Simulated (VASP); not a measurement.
# Ga16O25 (a cell with a defect) in VASP: notebook

Ga16O25 (a cell with a defect) is run at these levels: PBE; tasks: single point.

All numbers are computed with VASP 6.6.1; they aren't measurements. Logs are shortened: lines on timing, memory, paths and dates and some standing lists are left out, and cuts for length are marked.

**1. The cell of the first run**

The cell holds a defect, 41 atoms: a = 5.399 Å, b = 10.798 Å, c = 10.798 Å, α = 55.86°, β = 55.86°, γ = 55.86°.

**2. Single point, PBE, collinear spin**

Contents of INCAR:

```
PREC = Accurate
ENCUT = 520
EDIFF = 1E-6
ISMEAR = 0
SIGMA = 0.01
LREAL = Auto
LASPH = T
NELM = 150
ALGO = Normal
ISIF = 2
LWAVE = F
LCHARG = T
ISPIN = 2
MAGMOM = 0 0 0 0 0 0 0 0 0 0 0 0 0 0 0 0 0.01 0.01 0.04 0.04 0 0 0 0 0 0 0 0 0 0.3 0.01 0.01 0.01 0 0.09 0 0.01 0 0 0 0.26
LORBIT = 11
NUPDOWN = 1.0
GGA = PE
LELF = T
LVHAR = T
NBANDS = 209
NELECT = 357.0
```

Contents of KPOINTS:

```
Automatic mesh
0
Gamma
  1 1 1
  0.25 0.25 0.25
```

Contents of POSCAR:

```
Ga16O25
1.0
    2.5289754500      1.4601046700      4.5413080100
   -5.0579508900      2.9202093400      9.0826160100
    0.0000000000     -5.8404185800      9.0826160400
Ga O
16 25
Direct
    0.8844594941      0.4277884513      0.4275873457
    0.6731914038      0.3023315402      0.3171924140
    0.1520053143      0.0676634854      0.0713264605
    0.3679126020      0.1725087939      0.1765708261
    0.8492975239      0.4186607114      0.9422890096
    0.6460205450      0.3215099559      0.8233554140
    0.1467705188      0.0737868723      0.5681699614
    0.3558346217      0.1814104344      0.6775128794
    0.8632794808      0.9208669552      0.4281421811
    0.6430571076      0.8212368435      0.3207560145
    0.1288014341      0.5710231581      0.0689160015
    0.3495207959      0.6937774259      0.1466823823
    0.8567443387      0.9316985358      0.9227633409
    0.6510116869      0.8298369525      0.8121196649
    0.1169687330      0.5714185598      0.6107979778
    0.3635554684      0.6819919664      0.6804273246
    0.7523811045      0.2197393648      0.0320835356
    0.4506226662      0.0234894553      0.3745324114
    0.0495756315      0.3729736632      0.2253873639
    0.2663210438      0.2698794820      0.4709418149
    0.9656079247      0.1130578242      0.2758482455
    0.5503807378      0.4690892801      0.1330921631
    0.7452794601      0.2343322952      0.5184858347
    0.4489203805      0.0286116606      0.8716763833
    0.0442481346      0.3686625590      0.7392720774
    0.2546576127      0.2740430200      0.9772928569
    0.9484143522      0.1277458627      0.7719572397
    0.5614258132      0.4738416025      0.6226006149
    0.7526235522      0.7304063369      0.0154485770
    0.2679182626      0.5116812984      0.4377574570
    0.0542101246      0.8727858701      0.2205378374
    0.2533407917      0.7717167330      0.4792439740
    0.9530900732      0.6294144146      0.2649532761
    0.5594399222      0.9708117761      0.1224402164
    0.7522899440      0.7239158528      0.5324989583
    0.4485767485      0.5253080797      0.8770055187
    0.0541945169      0.8797430204      0.7179181021
    0.2586604531      0.7789388867      0.9589026987
    0.9453880218      0.6200029730      0.7925772136
    0.5596681296      0.9762510329      0.6196142122
    0.5031795089      0.5723613241      0.3275854088
```

Potentials or basis: VASP PAW PBE potentials, release 64 (Ga_d, O).

The run is started by

```console
> cat potpaw_PBE.64/Ga_d/POTCAR potpaw_PBE.64/O/POTCAR > POTCAR
> mpirun -np 1 vasp_std > vasp.out
```

OUTCAR:

```text
PREC = Accurate
   ENCUT = 520
   EDIFF = 1E-6
   ISMEAR = 0
   LREAL = Auto
   LASPH = T
   NELM = 150
   ISIF = 2
   ISPIN = 2
   LORBIT = 11
   NUPDOWN = 1.0
   GGA = PE
   NELECT = 357.0

 ion  position               nearest neighbor table
   1  0.884  0.428  0.428-  20 1.90  28 1.95  33 1.96  23 2.13  19 2.14  41 2.20
   2  0.673  0.302  0.317-  21 1.87  22 1.94  20 1.96  23 2.06  19 2.08   4 2.90
   3  0.152  0.068  0.071-  24 1.94  31 1.95  17 1.95  21 2.07  34 2.09  26 2.13   4 2.89
   4  0.368  0.173  0.177-  17 1.91  18 1.94  19 2.00  26 2.07  34 2.09  21 2.11   3 2.89   2 2.90

   5  0.849  0.419  0.942-  22 1.92  26 1.95  39 2.00  17 2.05  25 2.08  36 2.12  15 2.80   6 2.89

   6  0.646  0.322  0.823-  27 1.95  26 1.95  28 1.97  25 2.06  36 2.10  17 2.14   5 2.89
   7  0.147  0.074  0.568-  37 1.93  18 1.94  23 2.01  20 2.07  27 2.10  40 2.12   8 2.92
   8  0.356  0.181  0.678-  24 1.93  25 1.95  23 1.97  20 2.10  27 2.11  40 2.13   7 2.92
   9  0.863  0.921  0.428-  21 1.94  40 1.95  32 1.96  35 2.03  31 2.11  18 2.12  10 2.88
  10  0.643  0.821  0.321-  34 1.94  33 1.96  32 1.96  18 2.09  31 2.10  35 2.19   9 2.88
  11  0.129  0.571  0.069-  36 1.92  29 1.92  19 1.94  33 2.09  38 2.19  22 2.23  12 2.83
  12  0.350  0.694  0.147-  38 1.93  31 1.94  29 1.94  41 1.99  33 2.07  22 2.09  14 2.83  11 2.83
[... 6 lines left out ...]
  16  0.364  0.682  0.680-  35 1.91  37 1.93  36 1.94  32 2.11  28 2.17  39 2.17  15 2.77
  17  0.752  0.220  0.032-   4 1.91   3 1.95   5 2.05   6 2.14
  18  0.451  0.023  0.375-   4 1.94   7 1.94  10 2.09   9 2.12
  19  0.050  0.373  0.225-  11 1.94   4 2.00   2 2.08   1 2.14
  20  0.266  0.270  0.471-   1 1.90   2 1.96   7 2.07   8 2.10
  21  0.966  0.113  0.276-   2 1.87   9 1.94   3 2.07   4 2.11
  22  0.550  0.469  0.133-   5 1.92   2 1.94  12 2.09  11 2.23
  23  0.745  0.234  0.518-   8 1.97   7 2.01   2 2.06   1 2.13
  24  0.449  0.029  0.872-   8 1.93   3 1.94  14 2.08  13 2.09
  25  0.044  0.369  0.739-   8 1.95  15 1.95   6 2.06   5 2.08
  26  0.255  0.274  0.977-   5 1.95   6 1.95   4 2.07   3 2.13
  27  0.948  0.128  0.772-  13 1.94   6 1.95   7 2.10   8 2.11
  28  0.561  0.474  0.623-   1 1.95   6 1.97  15 2.06  16 2.17
  29  0.753  0.730  0.015-  11 1.92  12 1.94  14 2.08  13 2.08
  30  0.268  0.512  0.438-  41 1.35  15 1.90
  31  0.054  0.873  0.221-  12 1.94   3 1.95  10 2.10   9 2.11
  32  0.253  0.772  0.479-   9 1.96  10 1.96  15 2.10  16 2.11
  33  0.953  0.629  0.265-  10 1.96   1 1.96  12 2.07  11 2.09
  34  0.559  0.971  0.122-  13 1.94  10 1.94   3 2.09   4 2.09
  35  0.752  0.724  0.532-  16 1.91  15 1.99   9 2.03  10 2.19
  36  0.449  0.525  0.877-  11 1.92  16 1.94   6 2.10   5 2.12
  37  0.054  0.880  0.718-   7 1.93  16 1.93  14 2.07  13 2.10
  38  0.259  0.779  0.959-  12 1.93  13 1.95  14 1.97  11 2.19
  39  0.945  0.620  0.793-  15 1.89  14 1.96   5 2.00  16 2.17
  40  0.560  0.976  0.620-  14 1.91   9 1.95   7 2.12   8 2.13
  41  0.503  0.572  0.328-  30 1.35  12 1.99   1 2.20

  LATTYP: Found a base centered monoclinic cell.
 ALAT       =    14.7964817495
 B/A-ratio  =     0.6836693984
 C/A-ratio  =     0.3648959286
 COS(beta)  =    -0.0893299994

  Lattice vectors:

 A1 = (   7.5869263400,  -1.4601046700,  -4.5413080000)
 A2 = (   2.5289754500,   7.3005232500,  -4.5413080300)
 A3 = (   2.5289754500,   1.4601046700,   4.5413080100)

Analysis of symmetry for initial positions (statically):
=====================================================================
 Subroutine PRICEL returns:
 Original cell was already a primitive cell.

 Routine SETGRP: Setting up the symmetry group for a
 base centered monoclinic supercell.

 Subroutine GETGRP returns: Found  1 space group operations
 (whereof  1 operations were pure point group operations)
 out of a pool of  4 trial point group operations.

The static configuration has the point symmetry C_1 .

Analysis of symmetry for dynamics (positions and initial velocities):
=====================================================================
 Subroutine PRICEL returns:
 Original cell was already a primitive cell.

 Routine SETGRP: Setting up the symmetry group for a
 base centered monoclinic supercell.

 Subroutine GETGRP returns: Found  1 space group operations
 (whereof  1 operations were pure point group operations)
 out of a pool of  4 trial point group operations.

The dynamic configuration has the point symmetry C_1 .

[... 148 lines left out ...]
   k-points           NKPTS =      1   k-points in BZ     NKDIM =      1   number of bands    NBANDS=    209
   number of dos      NEDOS =    301   number of ions     NIONS =     41
   total plane-waves  NPLWV = 256000
   dimension x,y,z NGX =    40 NGY =   80 NGZ =   80
   dimension x,y,z NGXF=    80 NGYF=  160 NGZF=  160
   ions per type =              16  25
   NGX,Y,Z   is equivalent  to a cutoff of  12.32, 12.32, 12.32 a.u.
   NGXF,Y,Z  is equivalent  to a cutoff of  24.63, 24.63, 24.63 a.u.
 SYSTEM =  unknown system
   PREC   = accura    normal or accurate (medium, high low for compatibility)
   ISTART =      0    job   : 0-new  1-cont  2-samecut
   ICHARG =      2    charge: 1-file 2-atom 10-const
   ISPIN  =      2    spin polarized calculation?
   LNONCOLLINEAR =      F non collinear calculations
   LSORBIT =      F    spin-orbit coupling
   LASPH  =      T    aspherical Exc in radial PAW
   ENCUT  =  520.0 eV  38.22 Ry    6.18 a.u.  10.04 20.08 20.08*2*pi/ulx,y,z
   NELM   =    150;   NELMIN=  2; NELMDL= -5     # of ELM steps
   EDIFF  = 0.1E-05   stopping-criterion for ELM
   LREAL  =      T    real-space projection
   EDIFFG = 0.1E-04   stopping-criterion for IOM
   NSW    =      0    number of steps for IOM
   IBRION =     -1    ionic relax: 0-MD 1-quasi-New 2-CG
   NFREE  =      0    steps in history (QN), initial steepest desc. (CG)
   ISIF   =      2    stress and relaxation
   ISYM   =      2    0-nonsym 1-usesym 2-fastsym
   POTIM  = 0.5000    time-step for ionic-motion
   TEBEG  =    0.0;   TEEND  =   0.0 temperature during run
   PSTRESS=    0.0 pullay stress
   NELECT =     357.0000    total number of electrons
   NUPDOWN=       1.0000    fix difference up-down
   EMIN   =  10.00;   EMAX   =-10.00  energy-range for DOS
   EFERMI =   0.00;   METHOD = LEGACY
   ISMEAR =     0;   SIGMA  =   0.01  broadening in eV -4-tet -1-fermi 0-gaus
   EFERMI_NEDOS =   21; number of points for ismear=-14 and -15
   IALGO  =     38    algorithm
   IMIX   =      4    mixing-type and parameters
     AMIX     =   0.40;   BMIX     =  1.00
     AMIX_MAG =   1.60;   BMIX_MAG =  1.00
  volume/ion in A,a.u.               =       9.82        66.24
  Fermi-wavevector in a.u.,A,eV,Ry     =   1.572983  2.972506 33.664553  2.474275
  Thomas-Fermi vector in A             =   2.674335
   LORBIT       =     11    0 simple, 1 ext, 2 COOP (PROOUT), +10 PAW based schemes
   GGA     = PE    functional components
   LHFCALC =     F    Hartree Fock is set to
   AEXX    =    0.0000 exact exchange contribution
   IVDW    =     0    specifies the selected vdW correction
   LEPSILON=     F    determine dielectric tensor
   LRPA    =     F    only Hartree local field effects (RPA)
 spin polarized calculation
 Gauss-broadening in eV      SIGMA  =   0.01
  energy-cutoff  :      520.00
  volume of cell :      402.46
 maximum number of plane-waves:     10836
 NGX is ok and might be reduce to    40
   NGX = 21   NGY = 41   NGZ = 41

 number of electron     357.0000018 magnetization       1.0000044

 Free energy of the ion-electron system (eV)
  ---------------------------------------------------
  ext. energy  EPLUGINS =         0.00000000
  ---------------------------------------------------
  free energy    TOTEN  =      -244.37317550 eV

  energy without entropy =     -244.37317550  energy(sigma->0) =     -244.37317550

 E-fermi :   4.7117     XC(G=0): -12.0412

 val. band max:        4.5893884743   @ k =   0.2500   0.2500   0.2500
 cond. band min:       5.1478887820   @ k =   0.2500   0.2500   0.2500
 fundamental gap:      0.5585003077
 Fermi energy:         4.4918047802

 spin component 1

 k-point     1 :       0.2500    0.2500    0.2500
  band No.  band energies     occupation
      1     -19.4900      1.00000
      2     -14.2588      1.00000
      3     -13.6350      1.00000
      4     -13.5516      1.00000
      5     -13.5216      1.00000
      6     -13.4353      1.00000
[... 182 lines left out ...]
    189      10.8868      0.00000
    190      10.9823      0.00000
 Fermi energy:         4.7116901154

 spin component 2

 k-point     1 :       0.2500    0.2500    0.2500
  band No.  band energies     occupation
      1     -19.0016      1.00000
      2     -14.2451      1.00000
      3     -13.6202      1.00000
      4     -13.5330      1.00000
      5     -13.5057      1.00000
      6     -13.4219      1.00000
[... 182 lines left out ...]
    189      10.9025      0.00000
    190      11.0023      0.00000
 [bands above 190 left out]

------------------------ aborting loop because EDIFF is reached ----------------------------------------

  FORCE on cell =-STRESS in cart. coord.  units (eV):
  Direction    XX          YY          ZZ          XY          YZ          ZX
  --------------------------------------------------------------------------------------
  -------------------------------------------------------------------------------------
  Total        2.0609833      7.1684244      1.4454267      0.6129940     -3.0431595     -1.0778592
  in kB        8.2047292     28.5373404      5.7542119      2.4403159    -12.1147513     -4.2909337
  external PRESSURE =      14.1654272 kB  Pullay stress =       0.0000000 kB

 VOLUME and BASIS-vectors are now :
 -----------------------------------------------------------------------------
  energy-cutoff  :      520.00
  volume of cell :      402.46
      direct lattice vectors                 reciprocal lattice vectors
     2.528975450  1.460104670  4.541308010     0.197708523  0.114147069  0.073400291
    -5.057950890  2.920209340  9.082616010    -0.098854261  0.057073535  0.036700146
     0.000000000 -5.840418580  9.082616040    -0.000000000 -0.114147069  0.036700146

 POSITION                                       TOTAL-FORCE (eV/Angst)
 -----------------------------------------------------------------------------------
      0.07304      0.04335     11.78565        -0.005398      0.006379      0.010334
      0.17331      0.01326      8.68407        -0.022246      0.002756     -0.007779
      0.04218      0.00296      1.95270         0.001329      0.004724     -0.013608
      0.05790      0.00971      4.84136         0.002204     -0.004414      0.015150
      0.03029     -3.04072     16.21791        -0.004124      0.002288      0.012599
      0.00759     -2.92661     13.33215         0.002195     -0.007182     -0.008892
[... 33 lines left out ...]
     -3.52244      0.04923     17.03626        -0.002085      0.000146     -0.002192
     -1.62245      0.49287     10.45896         0.103713      0.359812      0.202615
 -----------------------------------------------------------------------------------
    total drift:                                0.002224     -0.002918      0.003370

  FREE ENERGIE OF THE ION-ELECTRON SYSTEM (eV)
  ---------------------------------------------------
  free  energy   TOTEN  =      -244.3731754973 eV

  energy  without entropy=     -244.3731754973  energy(sigma->0) =     -244.37317550

 total charge

# of ion       s       p       d       tot
------------------------------------------
    1        0.670   0.680  10.203  11.553
    2        0.683   0.715  10.220  11.618
    3        0.660   0.700  10.228  11.589
    4        0.663   0.702  10.228  11.594
    5        0.662   0.705  10.233  11.600
    6        0.659   0.689  10.220  11.568
[... 33 lines left out ...]
   40        1.558   3.491   0.000   5.049
   41        1.602   3.366   0.000   4.968
--------------------------------------------------
tot         49.693  98.256 163.650 311.599

 magnetization (x)

# of ion       s       p       d       tot
------------------------------------------
    1       -0.000  -0.000   0.001   0.000
    2       -0.000  -0.002  -0.001  -0.003
    3       -0.000   0.000   0.000   0.000
    4        0.000   0.001   0.002   0.004
    5       -0.000  -0.000   0.000  -0.000
    6       -0.000  -0.000   0.000  -0.000
[... 33 lines left out ...]
   40       -0.000   0.004   0.000   0.004
   41        0.005   0.295   0.000   0.300
--------------------------------------------------
tot          0.010   0.838   0.013   0.862
```

Wall time 9.3 min (1 thread of Intel Xeon Platinum 8375C at 2.90GHz (Ice Lake), shared host); peak memory 0.79 GiB.

What came out:

* Free energy: -244.3732 eV
* Largest force: 0.429 eV/Å
* Net moment: 1.00 μB per cell
* Site moments: Ga +0.00, -0.00 (each value once); O +0.01, +0.04, +0.03, +0.00, -0.00, +0.35, +0.07, +0.30 (each value once) μB
* Valence electrons inside the program's atomic spheres: Ga 11.55, 11.62, 11.59, 11.60, 11.57, 11.56, 11.54, 11.67, 11.73 (each value once); O 5.06, 5.05, 5.03, 5.07, 5.04, 5.02, 4.97 (each value once)

Forces in eV/Å, atoms in the order of the input:
```
Ga  -0.005  0.006  0.010
Ga  -0.022  0.003 -0.008
Ga   0.001  0.005 -0.014
Ga   0.002 -0.004  0.015
Ga  -0.004  0.002  0.013
Ga   0.002 -0.007 -0.009
Ga   0.002 -0.002 -0.009
Ga   0.000  0.002  0.006
Ga  -0.005  0.006  0.011
Ga   0.006 -0.008 -0.008
Ga   0.003  0.000  0.000
Ga   0.005  0.006  0.018
Ga   0.000 -0.001  0.013
Ga   0.001  0.004 -0.016
Ga  -0.005 -0.003 -0.015
Ga   0.002 -0.005  0.008
O   -0.007 -0.002 -0.005
O    0.002 -0.004  0.002
O    0.000  0.000  0.006
O    0.008 -0.001  0.005
O    0.006 -0.001  0.000
O   -0.022 -0.005 -0.003
O   -0.007  0.000  0.008
O   -0.005 -0.001  0.002
O    0.005  0.015 -0.002
O   -0.006  0.007 -0.001
O   -0.001  0.001 -0.003
O   -0.001  0.005  0.000
O    0.006 -0.008  0.000
O   -0.074 -0.361 -0.220
O    0.000 -0.005  0.004
O    0.003  0.001 -0.006
O   -0.001 -0.005  0.005
O    0.004 -0.001 -0.002
O    0.004  0.007 -0.006
O    0.009  0.002  0.000
O    0.001  0.005 -0.002
O   -0.002  0.003 -0.023
O   -0.006 -0.014  0.024
O   -0.002  0.000 -0.002
O    0.104  0.360  0.203
```

Caveat: the k points lie up to 1.17 Å⁻¹ apart; the cell carries a net charge on a neutralising background, which shifts energy and pressure; the cell is charged against a uniform background, so pressure and absolute levels hang on convention; the total moment is fixed, so each spin has its own Fermi level.

[end of part 1 of 2]
